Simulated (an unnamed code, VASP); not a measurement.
# Cross-check of Ti12Al10O39 (partly crystallised 71TiO2-29Al2O3 (mol %)) between VASP and the unnamed code

Aim: how closely do two programs agree when they are given the same cell, functional and k mesh? Of the first pair: The structure shown is the start of the unnamed-code relaxation below; VASP solves that cell, so the two are compared at the walk's first step.

Program: the unnamed code. Level of theory: plane waves, with VASP 6.6.1 beside it; PBE. Results are calculated unless marked as measured.

## (1) Starting point

The cell holds 122 atoms: 24 Ti, 20 Al and 78 O. Its edges and angles: a = 11.183 Å, b = 11.183 Å, c = 11.183 Å, α = 90.0°, β = 90.0°, γ = 90.0°. As first built, before any earlier steps moved the atoms or strained the cell (in the runner's words): 122 atoms (24 Ti, 20 Al, 78 O) placed at random at 3.34 g/cm^3, melted at 4000 K for 10 ps at fixed volume with the Morse and Coulomb pair potential with partial charges (Pedone, Malavasi, Menziani, Cormack and Segre, J. Phys. Chem. B 110, 11780 (2006)). Quenched from 4000 K to 300 K at 6 K/ps and fixed volume, held 10 ps at zero pressure, then minimised at fixed cell.

## (2) the unnamed code: relaxation, PBE

The unnamed code runs on its default PAW (the set named soft_2) files.

The two programs are compared at the cell with which this relaxation starts, whose forces are those of its first step.

The input, input.yaml:

```yaml
crystal:
  lattice:
    - [11.18334, 0.0, 0.0]
    - [0.0, 11.18334, 0.0]
    - [0.0, 0.0, 11.18334]
  atoms:
    - { symbol: Ti, position: [0.64426, 0.60566, 0.40166] }
    - { symbol: Ti, position: [0.0626, 0.0782, 0.6086] }
    - { symbol: Ti, position: [0.72404, 0.94581, 0.51702] }
    - { symbol: Ti, position: [0.40097, 0.55628, 0.57491] }
    - { symbol: Ti, position: [0.21366, 0.93942, 0.94202] }
    - { symbol: Ti, position: [0.91247, 0.46129, 0.30441] }
    - { symbol: Ti, position: [0.63526, 0.89055, 0.25819] }
    - { symbol: Ti, position: [0.4498, 0.3756, 0.83245] }
    - { symbol: Ti, position: [0.92147, 0.00762, 0.04886] }
    - { symbol: Ti, position: [0.37224, 0.76503, 0.15696] }
    - { symbol: Ti, position: [0.66208, 0.87903, 0.94196] }
    - { symbol: Ti, position: [0.19371, 0.6662, 0.87615] }
    - { symbol: Ti, position: [0.87426, 0.88924, 0.76095] }
    - { symbol: Ti, position: [0.21502, 0.21009, 0.25369] }
    - { symbol: Ti, position: [0.64758, 0.33339, 0.57296] }
    - { symbol: Ti, position: [0.72126, 0.53704, 0.93432] }
    - { symbol: Ti, position: [0.90249, 0.27709, 0.84326] }
    - { symbol: Ti, position: [0.93277, 0.12403, 0.31918] }
    - { symbol: Ti, position: [0.649, 0.11609, 0.7517] }
    - { symbol: Ti, position: [0.26266, 0.49014, 0.15034] }
    - { symbol: Ti, position: [0.17533, 0.41326, 0.43399] }
    - { symbol: Ti, position: [0.76212, 0.2919, 0.09118] }
    - { symbol: Ti, position: [0.36826, 0.07683, 0.60648] }
    - { symbol: Ti, position: [0.9694, 0.65129, 0.07924] }
    - { symbol: Al, position: [0.49963, 0.67144, 0.89842] }
    - { symbol: Al, position: [0.11884, 0.58677, 0.61791] }
    - { symbol: Al, position: [0.45218, 0.26353, 0.12073] }
    - { symbol: Al, position: [0.94846, 0.38696, 0.59425] }
    - { symbol: Al, position: [0.636, 0.19611, 0.31158] }
    - { symbol: Al, position: [0.65898, 0.61146, 0.66289] }
[... 86 atom lines left out ...]
    - { symbol: O, position: [0.15459, 0.41898, 0.60696] }
    - { symbol: O, position: [0.46823, 0.26124, 0.94991] }
    - { symbol: O, position: [0.8491, 0.87557, 0.58996] }
    - { symbol: O, position: [0.40299, 0.23374, 0.28488] }
    - { symbol: O, position: [0.54543, 0.52049, 0.3025] }
    - { symbol: O, position: [0.8853, 0.57971, 0.96076] }
kpoints:
  mp_grid: { grid: [1, 1, 1] }
hamiltonian:
  xc: pbe
scf:
  occupations: { method: fixed }
output:
  forces: true
relax:
  f_tol: 0.05
  max_steps: 150
  cell: {}
```

Command:

```console
> dft run input.yaml --threads 4 --pin off --max-ram 8192MiB --backend cpu --events-out ev --progress --plain --runs-dir out
```

Numbers of over 12 decimals in the logs are rounded to 6 here.

Log:

```text
Engine: dft, x86_64-unknown-linux-gnu
Pseudopotentials: kind: paw
Pseudopotential: Ti, paw, valence charge 12, recommended cutoff 420 eV (normal), Ti.paw
Pseudopotential: Al, paw, valence charge 3, recommended cutoff 420 eV (normal), Al.paw
Pseudopotential: O, paw, valence charge 6, recommended cutoff 420 eV (normal), O.paw
Functional definition: PBE
  parameter kappa = 0.804
  parameter beta = 0.066725
  exchange = pbe_x(kappa = kappa, mu = beta*pi^2/3)
  correlation = pbe_c(beta = beta)
Crystal: 122 atoms, lattice volume = 1398.668 Å³
Basis set: ecut = 420 eV, 27369 PW (Γ), exchange–correlation on 150×150×150 points (8 copies of the dense FFT grid, shifted against one another)
Bands: 530, of which v1, the nominal top of the filled ones, is band 408 counted from 1 (407 counted from 0)
Symmetry: 1 space group operations
Space group: P1 (ITA 1), of the structure as read, at distance tolerance 1.1e-4 Å
k-points: 1
Non-local potential: Ti, projectors of the file, l = 0: 3, l = 1: 2, l = 2: 3, l = 3: 1
Non-local potential: Al, projectors of the file, l = 0: 2, l = 1: 2, l = 2: 1
Non-local potential: O, projectors of the file, l = 0: 2, l = 1: 2, l = 2: 1
PAW form: soft (Blöchl's): semilocal exchange-correlation on the pseudo side does not see the compensation charge
PAW one-centre angular grid: Ti, 590 points (default); XC on 64 Gauss nodes
PAW one-centre angular grid: Al, 110 points (default); XC on 64 Gauss nodes
PAW one-centre angular grid: O, 110 points (default); XC on 64 Gauss nodes
Initial density: superposition of atomic densities (neutral atoms: chi_scale 0, normalization atom), corrected by the library's trained network
Initial wavefunctions: pseudopotential atomic-orbital guess
Functional: x = pbe(κ = 0.804, μ = 0.219515), c = pbe(β = 0.066725)
SCF iter   1: F=—  HF=-115158.204140 eV  |F-HF|=—  |Δ(HF+E_count)|=         —  Δρ=4.29e-3  dr2=2.20e-1  ethr=1.77e-3  ⟨swp⟩=4.0  Hψ=1578  notcnv=0  defer=119
preconditioner: auto → Resta (q_TF=auto, 2.494 Å⁻¹)  ε∞=6.1  [insulator: Δε(μ)=2.728 eV  Ē_g=10.949 eV  n_scr=364 (ndim 8)  ℏωp=24.8 eV  f_vac=0.056  ε∞_Penn≈6.1]
SCF iter   2: F=—  HF=-115158.186720 eV  |F-HF|=—  |Δ(HF+E_count)|=   1.74e-2  Δρ=2.27e-3  dr2=4.97e-2  ethr=2.70e-5  ⟨swp⟩=3.0  Hψ=811  notcnv=0  defer=120
SCF iter   3: F=—  HF=-115158.188075 eV  |F-HF|=—  |Δ(HF+E_count)|=   1.36e-3  Δρ=1.19e-3  dr2=2.04e-2  ethr=6.09e-6  ⟨swp⟩=3.0  Hψ=830  notcnv=0  defer=120
SCF iter   4: F=—  HF=-115158.188406 eV  |F-HF|=—  |Δ(HF+E_count)|=   3.31e-4  Δρ=4.37e-4  dr2=3.89e-3  ethr=2.50e-6  ⟨swp⟩=3.0  Hψ=830  notcnv=0  defer=120
SCF iter   5: F=—  HF=-115158.188107 eV  |F-HF|=—  |Δ(HF+E_count)|=   2.99e-4  Δρ=2.16e-4  dr2=7.79e-4  ethr=4.77e-7  ⟨swp⟩=2.0  Hψ=828  notcnv=0  defer=120
SCF iter   6: F=—  HF=-115158.188193 eV  |F-HF|=—  |Δ(HF+E_count)|=   8.62e-5  Δρ=1.21e-4  dr2=2.37e-4  ethr=9.55e-8  ⟨swp⟩=2.0  Hψ=828  notcnv=0  defer=119
SCF iter   7: F=—  HF=-115158.188188 eV  |F-HF|=—  |Δ(HF+E_count)|=   5.29e-6  Δρ=5.15e-5  dr2=4.00e-5  ethr=2.90e-8  ⟨swp⟩=2.0  Hψ=826  notcnv=0  defer=113
SCF iter   8: F=—  HF=-115158.183768 eV  |F-HF|=—  |Δ(HF+E_count)|=   4.42e-3  Δρ=2.43e-5  dr2=7.83e-6  ethr=4.91e-9  ⟨swp⟩=2.0  Hψ=937  notcnv=0  defer=114
SCF iter   9: F=—  HF=-115158.183772 eV  |F-HF|=—  |Δ(HF+E_count)|=   3.92e-6  Δρ=1.27e-5  dr2=2.46e-6  ethr=9.60e-10  ⟨swp⟩=2.0  Hψ=802  notcnv=0  defer=114
SCF iter  10: F=—  HF=-115158.183773 eV  |F-HF|=—  |Δ(HF+E_count)|=   6.53e-7  Δρ=6.71e-6  dr2=7.38e-7  ethr=3.02e-10  ⟨swp⟩=2.0  Hψ=802  notcnv=0  defer=114
SCF iter  11: F=—  HF=-115158.183773 eV  |F-HF|=—  |Δ(HF+E_count)|=   7.30e-8  Δρ=2.60e-6  dr2=1.04e-7  ethr=9.05e-11  ⟨swp⟩=2.0  Hψ=693  notcnv=0  defer=114
SCF iter  12: F=-115158.183773 eV  HF=-115158.183773 eV  |F-HF|=1.07e-8  |Δ(HF+E_count)|=   4.66e-8  Δρ=1.42e-6  dr2=3.29e-8  ethr=1.23e-11  ⟨swp⟩=4.0  Hψ=1350  notcnv=0
SCF 1 converged in 12 iterations: F = -115158.183773 eV  dr2 = 3.29e-8
  greatest PAW one-centre occupation: 0.999 electrons in one spin orbital (limit 2), on the Ti atom at site 20 (counted from 0), in its partial waves of l = 0
relax step   1: F+E_penalty+E_count = -115158.18377296 eV  Δ(F+E_penalty+E_count) = +0.000e0 eV  max|allowed force component| = 1.810e0 eV/Å  Δτ_max = 0.0000 Å  P = +5.709 GPa  Ω = 1398.668 Å³  (12 SCF iters, dr2 threshold 1.00e-7 eV, accepted)
Crystal: 122 atoms, lattice volume = 1412.364 Å³
Basis set: ecut = 420 eV, 27611 PW (Γ), exchange–correlation on 150×150×150 points (8 copies of the dense FFT grid, shifted against one another)
Initial density: handed on by an earlier stage of this run
Initial wavefunctions: those handed on with the density
iter 1 solved again at ethr=8.57e-5 eV; its pass at ethr=3.10e-3 eV (dr2=6.99e-1 eV) is discarded
[...]
- { symbol: Ti, position: [0.729549, 0.540411, 0.937102] }
    - { symbol: Ti, position: [0.912051, 0.270979, 0.846720] }
    - { symbol: Ti, position: [0.929101, 0.151164, 0.323764] }
    - { symbol: Ti, position: [0.650902, 0.111988, 0.761271] }
    - { symbol: Ti, position: [0.272105, 0.480921, 0.143938] }
    - { symbol: Ti, position: [0.173763, 0.418075, 0.430590] }
    - { symbol: Ti, position: [0.765058, 0.287303, 0.089831] }
    - { symbol: Ti, position: [0.363141, 0.065179, 0.604031] }
    - { symbol: Ti, position: [0.966763, 0.673429, 0.073451] }
    - { symbol: Al, position: [0.507112, 0.671153, 0.883592] }
    - { symbol: Al, position: [0.122900, 0.587018, 0.616342] }
    - { symbol: Al, position: [0.446407, 0.254300, 0.118698] }
    - { symbol: Al, position: [0.952729, 0.388942, 0.598490] }
    - { symbol: Al, position: [0.632888, 0.196197, 0.314145] }
    - { symbol: Al, position: [0.660632, 0.603448, 0.657640] }
    - { symbol: Al, position: [0.887355, 0.718934, 0.553653] }
    - { symbol: Al, position: [0.217129, 0.951112, 0.393733] }
    - { symbol: Al, position: [0.445622, 0.082767, 0.958808] }
    - { symbol: Al, position: [0.407447, 0.290219, 0.428417] }
    - { symbol: Al, position: [0.184349, 0.322926, 0.965341] }
    - { symbol: Al, position: [0.525937, 0.866466, 0.708059] }
    - { symbol: Al, position: [0.229652, 0.810612, 0.646229] }
    - { symbol: Al, position: [0.419317, 0.043228, 0.274174] }
    - { symbol: Al, position: [0.176785, 0.292672, 0.708113] }
    - { symbol: Al, position: [0.428173, 0.833874, 0.467374] }
    - { symbol: Al, position: [0.927350, 0.862968, 0.303212] }
    - { symbol: Al, position: [0.112685, 0.741629, 0.422657] }
    - { symbol: Al, position: [0.552121, 0.523155, 0.151678] }
    - { symbol: Al, position: [0.923497, 0.578114, 0.774526] }
    - { symbol: O, position: [-0.00325379, 0.381234, 0.433977] }
    - { symbol: O, position: [0.773630, 0.152090, 0.375632] }
    - { symbol: O, position: [0.941418, 0.411684, 0.766106] }
    - { symbol: O, position: [0.668142, 0.698200, 0.941362] }
    - { symbol: O, position: [0.265362, 0.271315, 0.096162] }
    - { symbol: O, position: [0.835543, 0.142366, 0.048998] }
    - { symbol: O, position: [0.854836, 0.318875, 0.223328] }
    - { symbol: O, position: [0.262672, 0.327638, 0.832626] }
    - { symbol: O, position: [0.805341, 0.145661, 0.796393] }
    - { symbol: O, position: [0.925449, 1.017466, 0.229129] }
    - { symbol: O, position: [0.430838, 0.424018, 0.121299] }
    - { symbol: O, position: [0.672481, 0.905198, 0.100153] }
    - { symbol: O, position: [0.913568, 0.813324, 0.146162] }
    - { symbol: O, position: [0.591363, 0.486247, 0.572171] }
    - { symbol: O, position: [0.735508, 0.673100, 0.540284] }
    - { symbol: O, position: [0.057605, 0.213477, 0.236793] }
    - { symbol: O, position: [0.652422, 0.723456, 0.285805] }
    - { symbol: O, position: [0.799234, 0.358233, 0.940646] }
    - { symbol: O, position: [0.483140, 0.034798, 0.716771] }
    - { symbol: O, position: [0.943066, 0.732217, 0.405140] }
    - { symbol: O, position: [0.377995, 0.000565562, 0.438226] }
    - { symbol: O, position: [0.591104, 0.279574, 0.744631] }
    - { symbol: O, position: [0.485763, 0.676287, 0.474664] }
    - { symbol: O, position: [0.084137, 0.881697, 0.339831] }
[...]
- { symbol: O, position: [0.798526, 0.343054, 0.577563] }
    - { symbol: O, position: [0.408299, 0.442760, 0.698478] }
    - { symbol: O, position: [0.148303, 0.418768, 0.608275] }
    - { symbol: O, position: [0.461022, 0.247674, 0.952927] }
    - { symbol: O, position: [0.831380, 0.903321, 0.573780] }
    - { symbol: O, position: [0.412844, 0.223316, 0.282276] }
    - { symbol: O, position: [0.551203, 0.512880, 0.305530] }
    - { symbol: O, position: [0.893705, 0.598842, 0.943387] }
```

Wall time 2.6 min (4 threads of Intel Xeon 6975P-C (Granite Rapids), shared host); peak memory 2.2 GiB.

Reading the cycles: dr2 is the Hartree energy of the density residual (eV), the measure of convergence; HF is the Harris–Foulkes estimate of the energy, which meets the free energy F at convergence.

## (3) VASP: single point, PBE, start cell, pair 1

The same cell, functional and mesh now go to VASP, with its own data sets.

Lines of VASP's logs that name or quote its potential files are left out.

The input, INCAR:

```
SYSTEM = Ti12Al10O39
PREC = Accurate
ENCUT = 520
EDIFF = 1E-06
NELM = 120
ISMEAR = 0
SIGMA = 0.01
LREAL = Auto
ALGO = Normal
GGA = PE
NBANDS = 496
LASPH = .TRUE.
LORBIT = 11
LWAVE = .FALSE.
LCHARG = .FALSE.
ISIF = 2
GGA_COMPAT = .FALSE.
EFERMI = MIDGAP
NCORE = 4
```

The input, POSCAR:

```
Ti12Al10O39
1.0
   11.1833400000      0.0000000000      0.0000000000
    0.0000000000     11.1833400000      0.0000000000
    0.0000000000      0.0000000000     11.1833400000
Ti Al O
24 20 78
Direct
    0.6442619110      0.6056598476      0.4016599692
    0.0626020491      0.0781966747      0.6086017236
    0.7240412971      0.9458086761      0.5170190659
    0.4009714450      0.5562828278      0.5749087482
    0.2136571007      0.9394241792      0.9420173222
    0.9124733756      0.4612933167      0.3044081643
    0.6352574455      0.8905479043      0.2581876255
    0.4498030105      0.3756033528      0.8324525589
    0.9214688993      0.0076184753      0.0488583911
    0.3722412088      0.7650308405      0.1569566874
    0.6620830628      0.8790307726      0.9419636710
    0.1937077832      0.6661963242      0.8761514896
    0.8742558127      0.8892423909      0.7609533467
    0.2150162653      0.2100892935      0.2536898637
    0.6475793457      0.3333887729      0.5729594200
    0.7212603748      0.5370399183      0.9343183700
    0.9024942459      0.2770907439      0.8432632827
    0.9327714261      0.1240327129      0.3191801376
    0.6490011034      0.1160923302      0.7516985087
    0.2626585618      0.4901397972      0.1503397017
    0.1753322353      0.4132575778      0.4339937800
    0.7621157901      0.2918984847      0.0911802735
    0.3682620756      0.0768285682      0.6064824999
    0.9693973357      0.6512902228      0.0792428738
    0.4996271239      0.6714362614      0.8984167521
    0.1188374850      0.5867656711      0.6179102129
    0.4521815486      0.2635259234      0.1207331620
    0.9484644122      0.3869595309      0.5942500183
    0.6359996209      0.1961131469      0.3115795460
    0.6589802331      0.6114631228      0.6628878314
[... 86 atom lines left out ...]
    0.1545870912      0.4189803762      0.6069564191
    0.4682322097      0.2612368040      0.9499129956
    0.8491023254      0.8755702679      0.5899579195
    0.4029923082      0.2337405462      0.2848791148
    0.5454273947      0.5204885124      0.3025035455
    0.8852990252      0.5797105337      0.9607594869
```

The input, KPOINTS:

```
Automatic mesh
0
Gamma
1 1 1
0 0 0
```

Potentials, in the order of the species: Ti_sv, Al and O (PBE family, release 64).

Command:

```console
> mpirun -np 16 vasp_gam
```

Log:

```text
[banner, memory and clock lines left out]
running   16 mpi-ranks, on    1 nodes
[...]
LDA part: xc-table for (Slater+PW92), standard interpolation
 POSCAR, INCAR and KPOINTS ok, starting setup
[...]
entering main loop
       N       E                     dE             d eps       ncg     rms          rms(c)
DAV:   1     0.144202286272E+05    0.14420E+05   -0.44714E+05   992   0.194E+03
DAV:   2     0.224258173240E+04   -0.12178E+05   -0.11504E+05  1000   0.585E+02
DAV:   3    -0.885054232556E+03   -0.31276E+04   -0.29363E+04  1144   0.265E+02
DAV:   4    -0.122544287220E+04   -0.34039E+03   -0.33843E+03  1320   0.964E+01
[...]
DAV:  19    -0.100018320149E+04   -0.84448E-05   -0.16424E-05  1200   0.871E-03    0.852E-03
DAV:  20    -0.100018320340E+04   -0.19134E-05   -0.36077E-06   880   0.540E-03    0.471E-03
DAV:  21    -0.100018320344E+04   -0.35885E-07   -0.26180E-06   696   0.359E-03
   1 F= -.10001832E+04 E0= -.10001832E+04  d E =0.000000E+00
```

From OUTCAR (step 3):

```text
  Total       52.3681045     41.0836145     65.9713989     10.9004752     -1.4144717      1.5374239
  in kB       59.9877885     47.0613783     75.5703945     12.4865203     -1.6202807      1.7611228
  external PRESSURE =      60.8731871 kB  Pullay stress =       0.0000000 kB

 POSITION                                       TOTAL-FORCE (eV/Angst)
 -----------------------------------------------------------------------------------
      7.20500      6.77330      4.49190        -1.228838     -0.110949     -0.102347
      0.70010      0.87450      6.80620         0.582650     -0.426961      0.201729
      8.09720     10.57730      5.78200        -1.047837      0.249108      0.948331
      4.48420      6.22110      6.42940        -0.600797      0.765165     -0.562526
      2.38940     10.50590     10.53490         1.060319     -0.770048     -0.907162
     10.20450      5.15880      3.40430         0.102273      0.576932      0.134018
      7.10430      9.95930      2.88740        -0.510757      0.039379      0.407887
[...]
3.07020      7.19990      7.09690         0.037356      0.253423      0.367881
      0.98950      8.39060      6.49180        -0.782940     -0.376551      0.210766
      3.11080      8.93250      4.77170        -0.177095     -0.392591     -0.187974
      3.93020      4.92100      5.19320         0.490339      0.163135     -0.276313
     11.14150     11.08970      8.15720         0.604134      0.318531      0.115141
      9.41130     10.28030     10.41470        -0.201868     -0.134364      0.545093
[...]
-----------------------------------------------------------------------------------
    total drift:                               -0.041755     -0.049422     -0.034269

  FREE ENERGIE OF THE ION-ELECTRON SYSTEM (eV)
  ---------------------------------------------------
  free  energy   TOTEN  =     -1000.1832034372 eV

  energy  without entropy=    -1000.1832034372  energy(sigma->0) =    -1000.18320344

[... 3 further parts left out ...]
[key lines of the parts left out:]
E-fermi :   4.7612
```

This run has no spin polarisation, so a moment on Ti, if there is one, isn't seen.

## (4) Comparison

Known differences besides the potentials themselves: fixed occupations in the unnamed code, narrow Gaussian smearing in VASP; the cutoff is 420 eV in the unnamed code and 520 eV in VASP (PREC = Accurate, projectors in real space). Total energies have different zeros and are not compared.

Forces on 9 of the 122 atoms, those with the largest forces and the largest differences (eV/Å; atoms numbered as in POSCAR):

```tsv
atom	unnamed code x, y, z	VASP x, y, z
Ti1	-1.203, -0.120, -0.207	-1.229, -0.111, -0.102
Ti11	-0.240, -0.438, -1.787	-0.192, -0.399, -1.807
O74	-1.660, -1.293, -0.805	-1.727, -1.332, -0.865
O92	-0.369, 1.728, 0.405	-0.384, 1.798, 0.415
O93	0.794, 1.166, 1.271	0.812, 1.217, 1.320
O98	0.341, -0.571, 0.071	0.435, -0.585, 0.085
O101	1.453, -0.135, -1.802	1.522, -0.148, -1.853
O118	0.024, -1.430, 1.119	0.028, -1.481, 1.167
O122	-0.290, -0.600, -1.810	-0.286, -0.617, -1.862
```

The forces differ by 30 meV/Å r.m.s., which is 4.6 % of the r.m.s. force of 0.644 eV/Å (both taken over all components).

## (5) the unnamed code: relaxation, PBE

This run makes the geometry at which the two programs are then compared. The cell compared in this pair holds 1401.58 Å³, against 1398.67 Å³ for the pair before.

The structure compared here is the end of the unnamed-code relaxation.

This is the run of step 2 again, met here at its other cell.

(Part 1 of 2 ends here.)

[Lines on the potential files, build, host, timing and source positions are cut from VASP's logs without a mark.]

[Logs are printed without paths, hosts, clocks, repeated set-up lines and the standing remarks that a program may print on its own settings, such as how far it seeks lower states.]

[Hosts, paths, dates, database ids (printed as entryN), source tags and the programs' standing remarks are cut or masked in the printed files.]

[VASP runs that did not converge can be left out without a line of their own.]
